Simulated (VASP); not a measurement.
# FeB4 (Pnnm) in VASP: relaxation of cell and atoms with PBEsol

Aim: the relaxation of cell and atoms of FeB4 with PBEsol.

Program: VASP 6.6.1. These are calculated values, not measurements. Logs are shortened: lines on timing, memory, paths and dates and some standing lists are left out, and cuts for length are marked.

## (1) The cell of the first run

Symmetry: Pnnm, No. 58, orthorhombic system. Conventional cell: a = 4.462 Å, b = 5.261 Å, c = 2.987 Å, α = 90.00°, β = 90.00°, γ = 90.00°. Fe (site symmetry 2/m) has 12 B at 1.99 to 2.23 Å within 2.6 Å. Within 2.3 Å of B (site symmetry m) lie 4 B at 1.70 to 1.87 Å and 3 Fe at 1.99 to 2.11 Å. B (site symmetry m) has 5 B at 1.70 to 1.96 Å and 3 Fe at 2.09 to 2.23 Å within 2.3 Å.

## (2) Relaxation of cell and atoms, PBEsol

INCAR reads:

```
SYSTEM = FeB4
ALGO = Normal ; EDIFF = 1E-6
EDIFFG = -0.005 ; ENCUT = 600
GGA = PS ; IBRION = 2
ISIF = 3 ; ISMEAR = 0
LASPH = .TRUE. ; LCHARG = .FALSE.
LREAL = .FALSE. ; LWAVE = .FALSE.
NELM = 60 ; NSW = 100
PREC = Accurate ; SIGMA = 0.1
```

KPOINTS reads:

```
k-points
0
G
  8 8 12
  0 0 0
```

POSCAR reads:

```
FeB4
1.0
    4.4622728510      0.0000000000      0.0000000000
    0.0000000000      5.2609076153      0.0000000000
    0.0000000000      0.0000000000      2.9866814872
Fe B
2 8
Direct
    0.0000000000      0.0000000000      0.0000000000
    0.5000000000      0.5000000000      0.5000000000
    0.2507978394      0.3122281153      0.0000000000
    0.7492021606      0.6877718847      0.0000000000
    0.7507978394      0.1877718847      0.5000000000
    0.2492021606      0.8122281153      0.5000000000
    0.3387914625      0.1263921374      0.5000000000
    0.6612085375      0.8736078626      0.5000000000
    0.8387914625      0.3736078626      0.0000000000
    0.1612085375      0.6263921374      0.0000000000
```

Potentials or basis: VASP PAW PBE potentials, release 64 (Fe, B).

Launch:

```sh
> cat potpaw_PBE.64/Fe/POTCAR potpaw_PBE.64/B/POTCAR > POTCAR
> mpirun -np 1 vasp_std > vasp.out
```

OUTCAR:

```text
SYSTEM = FeB4
   EDIFF = 1E-6
   EDIFFG = -0.005
   ENCUT = 600
   GGA = PS
   IBRION = 2
   ISIF = 3
   ISMEAR = 0
   LASPH = .TRUE.
   LREAL = .FALSE.
   NELM = 60
   NSW = 100
   PREC = Accurate

 ion  position               nearest neighbor table
   1  0.000  0.000  0.000-   3 1.99   4 1.99   9 2.09  10 2.09   5 2.11   6 2.11   5 2.11   6 2.11
                             7 2.23   8 2.23   7 2.23   8 2.23
   2  0.500  0.500  0.500-   5 1.99   6 1.99   7 2.09   8 2.09   3 2.11   4 2.11   3 2.11   4 2.11
                             9 2.23  10 2.23   9 2.23  10 2.23
   3  0.251  0.312  0.000-  10 1.70   7 1.83   7 1.83   9 1.87   1 1.99   2 2.11   2 2.11
   4  0.749  0.688  0.000-   9 1.70   8 1.83   8 1.83  10 1.87   1 1.99   2 2.11   2 2.11
   5  0.751  0.188  0.500-   8 1.70   9 1.83   9 1.83   7 1.87   2 1.99   1 2.11   1 2.11
   6  0.249  0.812  0.500-   7 1.70  10 1.83  10 1.83   8 1.87   2 1.99   1 2.11   1 2.11
   7  0.339  0.126  0.500-   6 1.70   3 1.83   3 1.83   5 1.87   8 1.96   2 2.09   1 2.23   1 2.23

   8  0.661  0.874  0.500-   5 1.70   4 1.83   4 1.83   6 1.87   7 1.96   2 2.09   1 2.23   1 2.23

   9  0.839  0.374  0.000-   4 1.70   5 1.83   5 1.83   3 1.87  10 1.96   1 2.09   2 2.23   2 2.23

  10  0.161  0.626  0.000-   3 1.70   6 1.83   6 1.83   4 1.87   9 1.96   1 2.09   2 2.23   2 2.23

  LATTYP: Found a simple orthorhombic cell.
 ALAT       =     2.9866814872
 B/A-ratio  =     1.4940571568
 C/A-ratio  =     1.7614558626

  Lattice vectors:

 A1 = (   0.0000000000,   0.0000000000,   2.9866814872)
 A2 = (   4.4622728510,   0.0000000000,   0.0000000000)
 A3 = (   0.0000000000,   5.2609076153,   0.0000000000)

Analysis of symmetry for initial positions (statically):
=====================================================================
 Subroutine PRICEL returns:
 Original cell was already a primitive cell.

 Routine SETGRP: Setting up the symmetry group for a
 simple orthorhombic supercell.

 Subroutine GETGRP returns: Found  8 space group operations
 (whereof  4 operations were pure point group operations)
 out of a pool of  8 trial point group operations.

The static configuration has the point symmetry C_2h.
 The point group associated with its full space group is D_2h.

Analysis of symmetry for dynamics (positions and initial velocities):
=====================================================================
 Subroutine PRICEL returns:
 Original cell was already a primitive cell.

 Routine SETGRP: Setting up the symmetry group for a
 simple orthorhombic supercell.

 Subroutine GETGRP returns: Found  8 space group operations
 (whereof  4 operations were pure point group operations)
 out of a pool of  8 trial point group operations.

The dynamic configuration has the point symmetry C_2h.
 The point group associated with its full space group is D_2h.

 Subroutine INISYM returns: Found  8 space group operations
 (whereof  4 operations are pure point group operations),
 and found     1 'primitive' translations

----------------------------------------------------------------------------------------

                                     Primitive cell

  volume of cell :      70.1142

  direct lattice vectors                    reciprocal lattice vectors
     4.462272851  0.000000000  0.000000000     0.224101043  0.000000000  0.000000000
     0.000000000  5.260907615  0.000000000     0.000000000  0.190081270  0.000000000
     0.000000000  0.000000000  2.986681487     0.000000000  0.000000000  0.334819767

  length of vectors
     4.462272851  5.260907615  2.986681487     0.224101043  0.190081270  0.334819767

  position of ions in fractional coordinates (direct lattice)
     0.000000000  0.000000000  0.000000000
     0.500000000  0.500000000  0.500000000
     0.250797839  0.312228115  0.000000000
     0.749202161  0.687771885  0.000000000
     0.750797839  0.187771885  0.500000000
     0.249202161  0.812228115  0.500000000
     0.338791462  0.126392137  0.500000000
     0.661208538  0.873607863  0.500000000
     0.838791462  0.373607863  0.000000000
     0.161208538  0.626392137  0.000000000

  ion indices of the primitive-cell ions
   primitive index   ion index
                 1           1
                 2           2
                 3           3
                 4           4
                 5           5
                 6           6
                 7           7
                 8           8
                 9           9
                10          10

----------------------------------------------------------------------------------------

 KPOINTS: k-points

Automatic generation of k-mesh.
 Grid dimensions read from file:
 generate k-points for:    8    8   12

 Generating k-lattice:

  Cartesian coordinates                     Fractional coordinates (reciprocal lattice)
     0.028012630  0.000000000  0.000000000     0.125000000  0.000000000  0.000000000
     0.000000000  0.023760159  0.000000000     0.000000000  0.125000000  0.000000000
     0.000000000  0.000000000  0.027901647     0.000000000  0.000000000  0.083333333

  Length of vectors
     0.028012630  0.023760159  0.027901647

  Shift w.r.t. Gamma in fractional coordinates (k-lattice)
     0.000000000  0.000000000  0.000000000

 Subroutine IBZKPT returns following result:
 ===========================================

 Found    175 irreducible k-points:

 Following reciprocal coordinates:
            Coordinates               Weight
  0.000000  0.000000  0.000000      1.000000
  0.125000  0.000000  0.000000      2.000000
  0.250000  0.000000  0.000000      2.000000
  0.375000  0.000000  0.000000      2.000000
  0.500000  0.000000  0.000000      1.000000
  0.000000  0.125000  0.000000      2.000000
[... 16 lines left out ...]
  0.250000  0.500000  0.000000      2.000000
  0.375000  0.500000  0.000000      2.000000
 [... further k-points ...]
   k-points           NKPTS =    175   k-points in BZ     NKDIM =    175   number of bands    NBANDS=     26
   number of dos      NEDOS =    301   number of ions     NIONS =     10
   total plane-waves  NPLWV =  36288
   dimension x,y,z NGX =    36 NGY =   42 NGZ =   24
   dimension x,y,z NGXF=    72 NGYF=   84 NGZF=   48
   ions per type =               2   8
   NGX,Y,Z   is equivalent  to a cutoff of  13.41, 13.27, 13.36 a.u.
   NGXF,Y,Z  is equivalent  to a cutoff of  26.82, 26.54, 26.72 a.u.
 SYSTEM =  FeB4
   PREC   = accura    normal or accurate (medium, high low for compatibility)
   ISTART =      0    job   : 0-new  1-cont  2-samecut
   ICHARG =      2    charge: 1-file 2-atom 10-const
   ISPIN  =      1    spin polarized calculation?
   LNONCOLLINEAR =      F non collinear calculations
   LSORBIT =      F    spin-orbit coupling
   LASPH  =      T    aspherical Exc in radial PAW
   ENCUT  =  600.0 eV  44.10 Ry    6.64 a.u.   8.91 10.51  5.97*2*pi/ulx,y,z
   NELM   =     60;   NELMIN=  2; NELMDL= -5     # of ELM steps
   EDIFF  = 0.1E-05   stopping-criterion for ELM
   LREAL  =      F    real-space projection
   EDIFFG = -.5E-02   stopping-criterion for IOM
   NSW    =    100    number of steps for IOM
   IBRION =      2    ionic relax: 0-MD 1-quasi-New 2-CG
   NFREE  =      1    steps in history (QN), initial steepest desc. (CG)
   ISIF   =      3    stress and relaxation
   ISYM   =      2    0-nonsym 1-usesym 2-fastsym
   POTIM  = 0.5000    time-step for ionic-motion
   TEBEG  =    0.0;   TEEND  =   0.0 temperature during run
   PSTRESS=    0.0 pullay stress
   NELECT =      40.0000    total number of electrons
   NUPDOWN=      -1.0000    fix difference up-down
   EMIN   =  10.00;   EMAX   =-10.00  energy-range for DOS
   EFERMI =   0.00;   METHOD = LEGACY
   ISMEAR =     0;   SIGMA  =   0.10  broadening in eV -4-tet -1-fermi 0-gaus
   EFERMI_NEDOS =   21; number of points for ismear=-14 and -15
   IALGO  =     38    algorithm
   IMIX   =      4    mixing-type and parameters
     AMIX     =   0.40;   BMIX     =  1.00
     AMIX_MAG =   1.60;   BMIX_MAG =  1.00
  volume/ion in A,a.u.               =       7.01        47.32
  Fermi-wavevector in a.u.,A,eV,Ry     =   1.357770  2.565814 25.082882  1.843540
  Thomas-Fermi vector in A             =   2.484660
   LORBIT       =      0    0 simple, 1 ext, 2 COOP (PROOUT), +10 PAW based schemes
   GGA     = PS    functional components
   LHFCALC =     F    Hartree Fock is set to
   AEXX    =    0.0000 exact exchange contribution
   IVDW    =     0    specifies the selected vdW correction
   LEPSILON=     F    determine dielectric tensor
   LRPA    =     F    only Hartree local field effects (RPA)
 conjugate gradient relaxation of ions
 non-spin polarized calculation
 Gauss-broadening in eV      SIGMA  =   0.10
  energy-cutoff  :      600.00
  volume of cell :       70.11
 maximum number of plane-waves:      2370
 NGX is ok and might be reduce to    36
   NGX = 17   NGY = 21   NGZ = 11

--------------------------------------- Ionic step        1  -------------------------------------------

 number of electron      40.0000019 magnetization

 Free energy of the ion-electron system (eV)
  ---------------------------------------------------
  ext. energy  EPLUGINS =         0.00000000
  ---------------------------------------------------
  free energy    TOTEN  =       -76.42137062 eV

  energy without entropy =      -76.40334538  energy(sigma->0) =      -76.41235800

------------------------ aborting loop because EDIFF is reached ----------------------------------------

  FORCE on cell =-STRESS in cart. coord.  units (eV):
  Direction    XX          YY          ZZ          XY          YZ          ZX
  --------------------------------------------------------------------------------------
  -------------------------------------------------------------------------------------
  Total        0.4752392      0.4297982      0.4899534     -0.0000000      0.0000000      0.0000000
  in kB       10.8596818      9.8213116     11.1959158     -0.0000000      0.0000000      0.0000000
  external PRESSURE =      10.6256364 kB  Pullay stress =       0.0000000 kB
[... 113 lines left out ...]
  FREE ENERGIE OF THE ION-ELECTRON SYSTEM (eV)
  ---------------------------------------------------
  free  energy   TOTEN  =       -76.4221800245 eV

  energy  without entropy=      -76.4041173205  energy(sigma->0) =      -76.41314867

[... ionic steps 4 to 9 ...]

--------------------------------------- Ionic step       10  -------------------------------------------

 number of electron      40.0000018 magnetization

------------------------ aborting loop because EDIFF is reached ----------------------------------------
[... 83 lines left out ...]
--------------------------------------- Ionic step       12  -------------------------------------------

 number of electron      40.0000018 magnetization

 Free energy of the ion-electron system (eV)
  ---------------------------------------------------
  ext. energy  EPLUGINS =         0.00000000
  ---------------------------------------------------
  free energy    TOTEN  =       -76.42225225 eV

  energy without entropy =      -76.40425125  energy(sigma->0) =      -76.41325175

 E-fermi :   8.2850     XC(G=0): -12.9106

 val. band max:        8.2830392711   @ k =   0.1250   0.3750   0.0000
 cond. band min:       8.2852127186   @ k =   0.1250   0.2500   0.0000
 fundamental gap:      0.0021734475
 Fermi energy:         8.2850395782

 k-point     1 :       0.0000    0.0000    0.0000
  band No.  band energies     occupation
      1      -7.5907      2.00000
      2      -3.8310      2.00000
      3      -3.3972      2.00000
      4      -1.5394      2.00000
      5      -1.0163      2.00000
      6       0.1191      2.00000
[... 685 lines left out ...]
     25      12.1454      0.00000
     26      12.1454      0.00000

 [... further k-points ...]
[... 5 lines left out ...]
  --------------------------------------------------------------------------------------
  -------------------------------------------------------------------------------------
  Total        0.0050537      0.0180942      0.0194613      0.0000000      0.0000000      0.0000000
  in kB        0.1150659      0.4119794      0.4431076      0.0000000      0.0000000      0.0000000
  external PRESSURE =       0.3233843 kB  Pullay stress =       0.0000000 kB
[... 25 lines left out ...]
  FREE ENERGIE OF THE ION-ELECTRON SYSTEM (eV)
  ---------------------------------------------------
  free  energy   TOTEN  =       -76.4222522511 eV

  energy  without entropy=      -76.4042512544  energy(sigma->0) =      -76.41325175

 reached required accuracy - stopping structural energy minimisation
```

Run time: 13 min. Hardware: 1 thread of Intel Xeon 6975P-C (Granite Rapids), shared host; peak memory 0.43 GiB.

What came out:

```
Free energy                           : -76.4223 eV
Relaxed volume                        : 7.04 Å³/atom
Relaxed cell                          : a = 4.468 Å, b = 5.264 Å, c = 2.992 Å, α = 90.00°, β = 90.00°, γ = 90.00°
Space group after relaxing (to 0.1 Å) : Pnnm (No. 58)
Energy gained by relaxing             : 0.1 meV/atom
Ionic steps                           : 12
Pressure after relaxing               : 0.0 GPa
Band gap on the k mesh                : zero (bands 20 and 21 overlap by 0.83 eV)
```

Forces in eV/Å, atoms in the order of the input:
```
Fe   0.000  0.000  0.000
Fe   0.000  0.000  0.000
B   -0.002  0.002  0.000
B    0.002 -0.002  0.000
B   -0.002 -0.002  0.000
B    0.002  0.002  0.000
B   -0.001 -0.002  0.000
B    0.001  0.002  0.000
B   -0.001  0.002  0.000
B    0.001 -0.002  0.000
```

Step by step:
| step | energy change (eV) | largest force (eV/Å) | pressure (GPa) | volume (Å³) |
| --- | --- | --- | --- | --- |
| 1 | 0.0000 | 0.0246 | 1.06 | 70.11 |
| 2 | -0.0001 | 0.0185 | -1.02 | 70.59 |
| 3 | -0.0008 | 0.0089 | -0.01 | 70.35 |
| 4 | -0.0008 | 0.0086 | -0.02 | 70.36 |
| 5 | -0.0009 | 0.0133 | 0.01 | 70.36 |
| 6 | -0.0009 | 0.0119 | 0.06 | 70.36 |
| 7 | -0.0009 | 0.0052 | -0.08 | 70.39 |
| 8 | -0.0009 | 0.0071 | -0.08 | 70.38 |
| 9 | -0.0009 | 0.0062 | -0.01 | 70.37 |
| 10 | -0.0009 | 0.0063 | 0.05 | 70.37 |
| 11 | -0.0009 | 0.0063 | 0.02 | 70.37 |
| 12 | -0.0009 | 0.0027 | 0.03 | 70.37 |

Final structure:
```
Fe B
1.0
     4.46841    0.00000    0.00000
     0.00000    5.26411    0.00000
     0.00000    0.00000    2.99155
Fe B
2 8
Direct
  0.00000 0.00000 0.00000
  0.50000 0.50000 0.50000
  0.25075 0.31248 0.00000
  0.74925 0.68752 0.00000
  0.75075 0.18752 0.50000
  0.24925 0.81248 0.50000
  0.33850 0.12648 0.50000
  0.66150 0.87352 0.50000
  0.83850 0.37352 0.00000
  0.16150 0.62648 0.00000
```

Levels at points of the mesh, in eV from the Fermi level:
| k point | band 18 | band 19 | band 20 | band 21 | band 22 | band 23 |
| --- | --- | --- | --- | --- | --- | --- |
| (0.00, 0.00, 0.00) | -1.99 | -1.20 | 0.16 | 0.98 | 1.28 | 2.28 |
| (0.50, 0.00, 0.00) | -1.85 | -0.22 | -0.22 | 0.38 | 0.38 | 1.91 |
| (0.00, 0.50, 0.00) | -1.78 | -0.61 | -0.61 | 0.26 | 0.26 | 2.21 |
| (0.50, 0.50, 0.00) | -2.13 | -1.63 | -1.63 | 0.42 | 0.42 | 1.66 |
| (0.00, 0.00, 0.50) | -2.23 | -0.76 | -0.76 | 0.24 | 0.24 | 0.66 |
| (0.50, 0.00, 0.50) | -2.05 | -0.73 | -0.73 | 0.81 | 0.81 | 0.93 |
| (0.00, 0.50, 0.50) | -3.08 | -0.76 | -0.76 | 0.36 | 0.36 | 1.33 |
| (0.50, 0.50, 0.50) | -2.48 | -0.79 | -0.79 | -0.42 | -0.42 | 2.77 |

Caveat: the PAW data sets were made with another functional, which shifts forces and pressure a little; the run has no spin polarisation.
